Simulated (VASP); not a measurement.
# OsRu (P-6m2) in VASP: a series of runs

Runs on OsRu. Level: PBEsol. Tasks: single point.

All numbers are computed with VASP 6.6.1; they aren't measurements. Logs are shortened: lines on timing, memory, paths and dates and some standing lists are left out, and cuts for length are marked.

### Step 1. The cell of the first run

Symmetry: P-6m2, No. 187, hexagonal system. Conventional cell: a = 2.879 Å, b = 2.879 Å, c = 3.859 Å, α = 90.00°, β = 90.00°, γ = 120.00°. Ru (site symmetry -6m2) has 6 Os at 2.55 Å and 6 Ru at 2.88 Å within 3.4 Å. Os (site symmetry -6m2) has 6 Ru at 2.55 Å and 6 Os at 2.88 Å within 3.4 Å.

### Step 2. Single point, PBEsol

Contents of INCAR:

```
SYSTEM = OsRu
PREC     = Accurate       ! precision mode
ENCUT    = 520            ! plane-wave cutoff, eV
EDIFF    = 1E-6           ! SCF threshold, eV
ISMEAR   = 0              ! smearing method
SIGMA    = 0.15           ! smearing width, eV
LREAL    = .FALSE.        ! projectors in reciprocal space
LASPH    = .TRUE.         ! aspherical terms in the spheres
NELM     = 60             ! most SCF steps
ALGO     = Fast           ! electronic algorithm
ISIF     = 2              ! what is computed and relaxed
LWAVE    = .FALSE.        ! write WAVECAR
LCHARG   = .FALSE.        ! write CHGCAR
GGA      = PS             ! functional
NBANDS   = 18             ! bands
```

Contents of KPOINTS:

```
regular mesh
0
G
  24 24 12
  0 0 0
```

Contents of POSCAR:

```
OsRu
1.0
    2.8788154740      0.0000000000      0.0000000000
   -1.4394077370      2.4931273333      0.0000000000
    0.0000000000      0.0000000000      3.8587507820
Ru Os
1 1
Direct
    0.3333333333      0.6666666667      0.0000000000
    0.6666666667      0.3333333333      0.5000000000
```

Potentials or basis: VASP PAW PBE potentials, release 64 (Ru_pv, Os).

The run is started by

```sh
$ cat potpaw_PBE.64/Ru_pv/POTCAR potpaw_PBE.64/Os/POTCAR > POTCAR
$ mpirun -np 1 vasp_std > vasp.out
```

OUTCAR:

```text
SYSTEM = OsRu
   PREC = Accurate
   ENCUT = 520
   EDIFF = 1E-6
   ISMEAR = 0
   LREAL = .FALSE.
   LASPH = .TRUE.
   NELM = 60
   ISIF = 2
   GGA = PS

 ion  position               nearest neighbor table
   1  0.333  0.667  0.000-   2 2.55   2 2.55   2 2.55   2 2.55   2 2.55   2 2.55
   2  0.667  0.333  0.500-   1 2.55   1 2.55   1 2.55   1 2.55   1 2.55   1 2.55

  LATTYP: Found a hexagonal cell.
 ALAT       =     2.8788154740
 C/A-ratio  =     1.3403953177

  Lattice vectors:

 A1 = (   2.8788154740,   0.0000000000,   0.0000000000)
 A2 = (  -1.4394077370,   2.4931273333,   0.0000000000)
 A3 = (   0.0000000000,   0.0000000000,   3.8587507820)

Analysis of symmetry for initial positions (statically):
=====================================================================
 Subroutine PRICEL returns:
 Original cell was already a primitive cell.

 Routine SETGRP: Setting up the symmetry group for a
 hexagonal supercell.

 Subroutine GETGRP returns: Found 12 space group operations
 (whereof 12 operations were pure point group operations)
 out of a pool of 24 trial point group operations.

The static configuration has the point symmetry D_3h.

Analysis of symmetry for dynamics (positions and initial velocities):
=====================================================================
 Subroutine PRICEL returns:
 Original cell was already a primitive cell.

 Routine SETGRP: Setting up the symmetry group for a
 hexagonal supercell.

 Subroutine GETGRP returns: Found 12 space group operations
 (whereof 12 operations were pure point group operations)
 out of a pool of 24 trial point group operations.

The dynamic configuration has the point symmetry D_3h.

 Subroutine INISYM returns: Found 12 space group operations
 (whereof 12 operations are pure point group operations),
 and found     1 'primitive' translations

----------------------------------------------------------------------------------------

                                     Primitive cell

  volume of cell :      27.6952

  direct lattice vectors                    reciprocal lattice vectors
     2.878815474  0.000000000  0.000000000     0.347365091  0.200551329  0.000000000
    -1.439407737  2.493127333  0.000000000     0.000000000  0.401102658  0.000000000
     0.000000000  0.000000000  3.858750782     0.000000000  0.000000000  0.259151227

  length of vectors
     2.878815474  2.878815474  3.858750782     0.401102658  0.401102658  0.259151227

[... 79 lines left out ...]
   NELM   =     60;   NELMIN=  2; NELMDL= -5     # of ELM steps
   EDIFF  = 0.1E-05   stopping-criterion for ELM
   LREAL  =      F    real-space projection
   EDIFFG = 0.1E-04   stopping-criterion for IOM
   NSW    =      0    number of steps for IOM
   IBRION =     -1    ionic relax: 0-MD 1-quasi-New 2-CG
   NFREE  =      0    steps in history (QN), initial steepest desc. (CG)
   ISIF   =      2    stress and relaxation
   ISYM   =      2    0-nonsym 1-usesym 2-fastsym
   POTIM  = 0.5000    time-step for ionic-motion
   TEBEG  =    0.0;   TEEND  =   0.0 temperature during run
   PSTRESS=    0.0 pullay stress
   NELECT =      22.0000    total number of electrons
   NUPDOWN=      -1.0000    fix difference up-down
   EMIN   =  10.00;   EMAX   =-10.00  energy-range for DOS
   EFERMI =   0.00;   METHOD = LEGACY
   ISMEAR =     0;   SIGMA  =   0.15  broadening in eV -4-tet -1-fermi 0-gaus
   EFERMI_NEDOS =   21; number of points for ismear=-14 and -15
   IALGO  =     68    algorithm
   IMIX   =      4    mixing-type and parameters
     AMIX     =   0.40;   BMIX     =  1.00
     AMIX_MAG =   1.60;   BMIX_MAG =  1.00
  volume/ion in A,a.u.               =      13.85        93.45
  Fermi-wavevector in a.u.,A,eV,Ry     =   1.516168  2.865142 31.276611  2.298766
  Thomas-Fermi vector in A             =   2.625594
   LORBIT       =      0    0 simple, 1 ext, 2 COOP (PROOUT), +10 PAW based schemes
   GGA     = PS    functional components
   LHFCALC =     F    Hartree Fock is set to
   AEXX    =    0.0000 exact exchange contribution
   IVDW    =     0    specifies the selected vdW correction
   LEPSILON=     F    determine dielectric tensor
   LRPA    =     F    only Hartree local field effects (RPA)
 non-spin polarized calculation
 RMM-DIIS sequential band-by-band and
 Gauss-broadening in eV      SIGMA  =   0.15
  energy-cutoff  :      520.00
  volume of cell :       27.70
 maximum number of plane-waves:       770
 NGX is ok and might be reduce to    24
   NGX = 11   NGY = 11   NGZ = 15

 number of electron      22.0000006 magnetization

 Free energy of the ion-electron system (eV)
  ---------------------------------------------------
  ext. energy  EPLUGINS =         0.00000000
  ---------------------------------------------------
  free energy    TOTEN  =       -21.71422257 eV

  energy without entropy =      -21.70081670  energy(sigma->0) =      -21.70751964

 E-fermi :  10.9636     XC(G=0): -14.1569

 val. band max:       10.9608151399   @ k =   0.1667   0.0417   0.0000
 cond. band min:      10.9645725655   @ k =   0.1667   0.0417   0.0833
 fundamental gap:      0.0037574257
 Fermi energy:        10.9635600349

 k-point     1 :       0.0000    0.0000    0.0000
  band No.  band energies     occupation
      1     -32.2928      2.00000
      2     -31.8621      2.00000
      3     -31.8621      2.00000
      4       1.2604      2.00000
      5       3.8876      2.00000
      6       7.8179      2.00000
[... 481 lines left out ...]
      5       4.7901      2.00000
      6       5.2180      2.00000
[... 10 lines left out ...]
     17      22.0126      0.00000
     18      24.4518      0.00000

 [... further k-points ...]

------------------------ aborting loop because EDIFF is reached ----------------------------------------

  FORCE on cell =-STRESS in cart. coord.  units (eV):
  Direction    XX          YY          ZZ          XY          YZ          ZX
  --------------------------------------------------------------------------------------
  -------------------------------------------------------------------------------------
  Total       -2.8451556     -2.8451556      9.0275418     -0.0000000      0.0000000     -0.0000000
  in kB     -164.5930865   -164.5930865    522.2459368     -0.0000000      0.0000000     -0.0000000
  external PRESSURE =      64.3532546 kB  Pullay stress =       0.0000000 kB

 VOLUME and BASIS-vectors are now :
 -----------------------------------------------------------------------------
  energy-cutoff  :      520.00
  volume of cell :       27.70
      direct lattice vectors                 reciprocal lattice vectors
     2.878815474  0.000000000  0.000000000     0.347365091  0.200551329  0.000000000
    -1.439407737  2.493127333  0.000000000     0.000000000  0.401102658  0.000000000
     0.000000000  0.000000000  3.858750782     0.000000000  0.000000000  0.259151227

 POSITION                                       TOTAL-FORCE (eV/Angst)
 -----------------------------------------------------------------------------------
     -0.00000      1.66208      0.00000         0.000000      0.000000      0.000000
      1.43941      0.83104      1.92938        -0.000000      0.000000      0.000000
 -----------------------------------------------------------------------------------
    total drift:                                0.000000     -0.000000     -0.000000

  FREE ENERGIE OF THE ION-ELECTRON SYSTEM (eV)
  ---------------------------------------------------
  free  energy   TOTEN  =       -21.7142225748 eV

  energy  without entropy=      -21.7008167017  energy(sigma->0) =      -21.70751964
```

OSZICAR:

```text
N       E                     dE             d eps       ncg     rms          rms(c)
DAV:   1     0.186700589098E+03    0.18670E+03   -0.12910E+04 15380   0.128E+03
DAV:   2    -0.182009839788E+02   -0.20490E+03   -0.19772E+03 15528   0.394E+02
DAV:   3    -0.231249526305E+02   -0.49240E+01   -0.48563E+01 18388   0.632E+01
DAV:   4    -0.231694192464E+02   -0.44467E-01   -0.44399E-01 19664   0.570E+00
DAV:   5    -0.231701385300E+02   -0.71928E-03   -0.71419E-03 19624   0.606E-01    0.223E+01
RMM:   6    -0.219278004507E+02    0.12423E+01   -0.16266E+00 16299   0.105E+01    0.789E+00
RMM:   7    -0.217622088113E+02    0.16559E+00   -0.75789E-01 16774   0.550E+00    0.190E+00
RMM:   8    -0.217223849931E+02    0.39824E-01   -0.57289E-02 17164   0.244E+00    0.182E+00
RMM:   9    -0.217203636251E+02    0.20214E-02   -0.74019E-03 17931   0.725E-01    0.140E+00
RMM:  10    -0.217148171442E+02    0.55465E-02   -0.10175E-02 17250   0.104E+00    0.927E-01
RMM:  11    -0.217143444380E+02    0.47271E-03   -0.70922E-04 18179   0.258E-01    0.375E-01
RMM:  12    -0.217142245322E+02    0.11991E-03   -0.28295E-04 18324   0.121E-01    0.174E-01
RMM:  13    -0.217142238654E+02    0.66683E-06   -0.76772E-05 19360   0.564E-02    0.896E-02
RMM:  14    -0.217142216391E+02    0.22264E-05   -0.21172E-05 19105   0.339E-02    0.427E-02
RMM:  15    -0.217142225748E+02   -0.93578E-06   -0.49890E-06 15503   0.162E-02
   1 F= -.21714223E+02 E0= -.21707520E+02  d E =-.134059E-01
```

stdout:

```text
POSCAR found type information on POSCAR RuOs
 POSCAR found :  2 types and       2 ions
 scaLAPACK will be used
 -----------------------------------------------------------------------------
|                                                                             |
|                                                                             |
|     You enforced a specific xc type in the INCAR file but a different       |
|     I HOPE YOU KNOW WHAT YOU ARE DOING!                                     |
|                                                                             |
 -----------------------------------------------------------------------------

 LDA part: xc-table for (Slater+PW92), standard interpolation
 POSCAR, INCAR and KPOINTS ok, starting setup
 FFT: planning ... GRIDC
 FFT: planning ... GRID_SOFT
 FFT: planning ... GRID
 WAVECAR not read
 entering main loop
```

Run time: 7 min. Hardware: 1 thread of Oxide Virtual Turin-like, shared host; peak memory 0.3 GiB.

What came out:

```yaml
Free_energy: -21.7142 eV
Pressure: 6.4 GPa
Band_gap_on_the_k_mesh: zero (band 11 reaches 12.50 eV, above the bottom of band 12 at 9.68 eV)
```

Stress tensor (GPa, compression positive):
```
-16.46   0.00   0.00
  0.00 -16.46   0.00
  0.00   0.00  52.22
```

Caveat: the PAW data sets were made with another functional, which shifts forces and pressure a little; spin-orbit coupling is left out, which moves the levels of the heavy elements.

### Step 3. Single point, PBEsol

Contents of INCAR:

```
SYSTEM = OsRu
PREC = Accurate
ENCUT = 520
EDIFF = 1E-7
ISMEAR = 0
SIGMA = 0.15
LREAL = .False.
LASPH = .True.
NELM = 100
ALGO = Fast
ISIF = 2
LWAVE = .False.
LCHARG = .False.
GGA = PS
NBANDS = 18
```

Contents of KPOINTS:

```
regular mesh
0
Gamma
  24 24 12
  0 0 0
```

Contents of POSCAR:

```
OsRu
1.0
    2.5662150933      0.0000000000      0.0000000000
   -1.2831075466      2.2224074623      0.0000000000
    0.0000000000      0.0000000000      4.8561073346
Ru Os
1 1
Direct
    0.3333333333      0.6666666667      0.0000000000
    0.6666666667      0.3333333333      0.5000000000
```

Potentials or basis: VASP PAW PBE potentials, release 64 (Ru_pv, Os).

The run is started by

```sh
$ cat potpaw_PBE.64/Ru_pv/POTCAR potpaw_PBE.64/Os/POTCAR > POTCAR
$ mpirun -np 1 vasp_std > vasp.out
```

Wall time 5.4 min (1 thread of Oxide Virtual Turin-like, shared host); peak memory 0.29 GiB.

Results (log left out):

| Quantity | Value |
| --- | --- |
| Free energy | -21.4710 eV |
| Pressure | 7.1 GPa |
| Band gap on the k mesh | zero (band 11 reaches 12.47 eV, above the bottom of band 12 at 9.80 eV) |

Stress tensor (GPa, compression positive):
```
 35.38   0.00   0.00
  0.00  35.38   0.00
  0.00   0.00 -49.60
```

Levels at points of the mesh, in eV from the Fermi level:
```
           k point  band 7  band 8  band 9  band 10  band 11  band 12  band 13  band 14  band 15  band 16
(0.00, 0.00, 0.00)   -2.76   -2.76   -2.30    -2.30    -1.18    -0.02    -0.02     1.66     1.66     7.07
(0.50, 0.00, 0.00)   -3.46   -2.44   -1.85    -1.62     1.52     2.49     3.81     4.22     6.35     9.70
(0.00, 0.00, 0.50)   -3.99   -2.79   -2.79    -2.50    -2.50     0.65     0.65     1.28     1.28    10.40
(0.50, 0.00, 0.50)   -5.44   -0.56   -0.27     0.20     0.20     2.51     2.97     3.27     3.81    10.29
```

Caveat: the PAW data sets were made with another functional, which shifts forces and pressure a little; spin-orbit coupling is left out, which moves the levels of the heavy elements.

### Step 4. Single point, PBEsol

Contents of INCAR:

```
ALGO = Fast ; EDIFF = 1E-7
ENCUT = 520 ; GGA = PS
ISIF = 2 ; ISMEAR = 0
LASPH = True ; LCHARG = True
LELF = True ; LREAL = False
LVHAR = True ; LWAVE = False
NBANDS = 18 ; NELM = 60
PREC = Accurate ; SIGMA = 0.15
```

Contents of KPOINTS:

```
k-points
0
Gamma
  24 24 12
```

Contents of POSCAR:

```
OsRu
1.0
    2.8038677658      0.0000000000      0.0000000000
   -1.4019338829      2.4282207140      0.0000000000
    0.0000000000      0.0000000000      4.0677975611
Ru Os
1 1
Direct
    0.3333333333      0.6666666667      0.0000000000
    0.6666666667      0.3333333333      0.5000000000
```

Potentials or basis: VASP PAW PBE potentials, release 64 (Ru_pv, Os).

The run is started by

```sh
$ cat potpaw_PBE.64/Ru_pv/POTCAR potpaw_PBE.64/Os/POTCAR > POTCAR
$ mpirun -np 1 vasp_std > vasp.out
```

OUTCAR:

```text
EDIFF = 1E-7
   ENCUT = 520
   GGA = PS
   ISIF = 2
   ISMEAR = 0
   LASPH = True
   LREAL = False
   NELM = 60
   PREC = Accurate

 ion  position               nearest neighbor table
   1  0.333  0.667  0.000-   2 2.60   2 2.60   2 2.60   2 2.60   2 2.60   2 2.60
   2  0.667  0.333  0.500-   1 2.60   1 2.60   1 2.60   1 2.60   1 2.60   1 2.60

  LATTYP: Found a hexagonal cell.
 ALAT       =     2.8038677658
 C/A-ratio  =     1.4507808145

  Lattice vectors:

 A1 = (   2.8038677658,   0.0000000000,   0.0000000000)
 A2 = (  -1.4019338829,   2.4282207140,   0.0000000000)
 A3 = (   0.0000000000,   0.0000000000,   4.0677975611)

Analysis of symmetry for initial positions (statically):
=====================================================================
 Subroutine PRICEL returns:
 Original cell was already a primitive cell.

 Routine SETGRP: Setting up the symmetry group for a
 hexagonal supercell.

 Subroutine GETGRP returns: Found 12 space group operations
 (whereof 12 operations were pure point group operations)
 out of a pool of 24 trial point group operations.

The static configuration has the point symmetry D_3h.

[... 160 lines left out ...]
  energy without entropy =      -22.20819933  energy(sigma->0) =      -22.21545680

 E-fermi :  10.9164     XC(G=0): -14.1788

 val. band max:       10.9114444549   @ k =   0.4583   0.0417   0.3333
 cond. band min:      10.9220962375   @ k =   0.4583   0.0833   0.4167
 fundamental gap:      0.0106517826
 Fermi energy:        10.9164445245

 k-point     1 :       0.0000    0.0000    0.0000
  band No.  band energies     occupation
      1     -32.2807      2.00000
      2     -31.8476      2.00000
      3     -31.8476      2.00000
      4       1.1922      2.00000
      5       4.0241      2.00000
      6       7.9453      2.00000
[... 481 lines left out ...]
      5       4.8814      2.00000
      6       5.0687      2.00000
[... 10 lines left out ...]
     17      22.0907      0.00000
     18      23.6087      0.00000

 [... further k-points ...]

------------------------ aborting loop because EDIFF is reached ----------------------------------------

  FORCE on cell =-STRESS in cart. coord.  units (eV):
  Direction    XX          YY          ZZ          XY          YZ          ZX
  --------------------------------------------------------------------------------------
  -------------------------------------------------------------------------------------
  Total       -2.7144949     -2.7144949      4.3907589      0.0000000      0.0000000      0.0000000
  in kB     -157.0343270   -157.0343270    254.0066867      0.0000000      0.0000000      0.0000000
  external PRESSURE =     -20.0206558 kB  Pullay stress =       0.0000000 kB

 VOLUME and BASIS-vectors are now :
 -----------------------------------------------------------------------------
  energy-cutoff  :      520.00
  volume of cell :       27.70
      direct lattice vectors                 reciprocal lattice vectors
     2.803867766  0.000000000  0.000000000     0.356650200  0.205912089  0.000000000
    -1.401933883  2.428220714  0.000000000     0.000000000  0.411824178  0.000000000
     0.000000000  0.000000000  4.067797561     0.000000000  0.000000000  0.245833276

 POSITION                                       TOTAL-FORCE (eV/Angst)
 -----------------------------------------------------------------------------------
     -0.00000      1.61881      0.00000         0.000000      0.000000      0.000000
      1.40193      0.80941      2.03390        -0.000000      0.000000      0.000000
 -----------------------------------------------------------------------------------
    total drift:                                0.000000     -0.000000     -0.000000

  FREE ENERGIE OF THE ION-ELECTRON SYSTEM (eV)
  ---------------------------------------------------
  free  energy   TOTEN  =       -22.2227142789 eV

  energy  without entropy=      -22.2081993274  energy(sigma->0) =      -22.21545680
```

Wall time 6.9 min (1 thread of Oxide Virtual Turin-like, shared host); peak memory 0.3 GiB.

What came out:

- Free energy: -22.2227 eV
- Pressure: -2.0 GPa
- Band gap on the k mesh: zero (band 11 reaches 12.30 eV, above the bottom of band 12 at 9.12 eV)

Levels at points of the mesh, in eV from the Fermi level:
```tsv
k point	band 7	band 8	band 9	band 10	band 11	band 12	band 13	band 14	band 15	band 16
(0.00, 0.00, 0.00)	-2.97	-2.20	-2.20	-1.97	-1.97	-1.74	1.42	1.42	1.64	10.18
(0.50, 0.00, 0.00)	-3.91	-2.69	-1.78	-1.14	0.89	2.05	2.70	3.74	5.44	10.36
(0.00, 0.00, 0.50)	-3.52	-3.30	-3.30	-2.75	-2.66	0.62	0.62	1.08	1.08	10.20
(0.50, 0.00, 0.50)	-4.43	-1.64	-1.38	0.06	0.09	1.15	2.02	3.07	3.10	8.67
```

Caveat: the PAW data sets were made with another functional, which shifts forces and pressure a little; spin-orbit coupling is left out, which moves the levels of the heavy elements.

(Continued in part 2 of 2.)
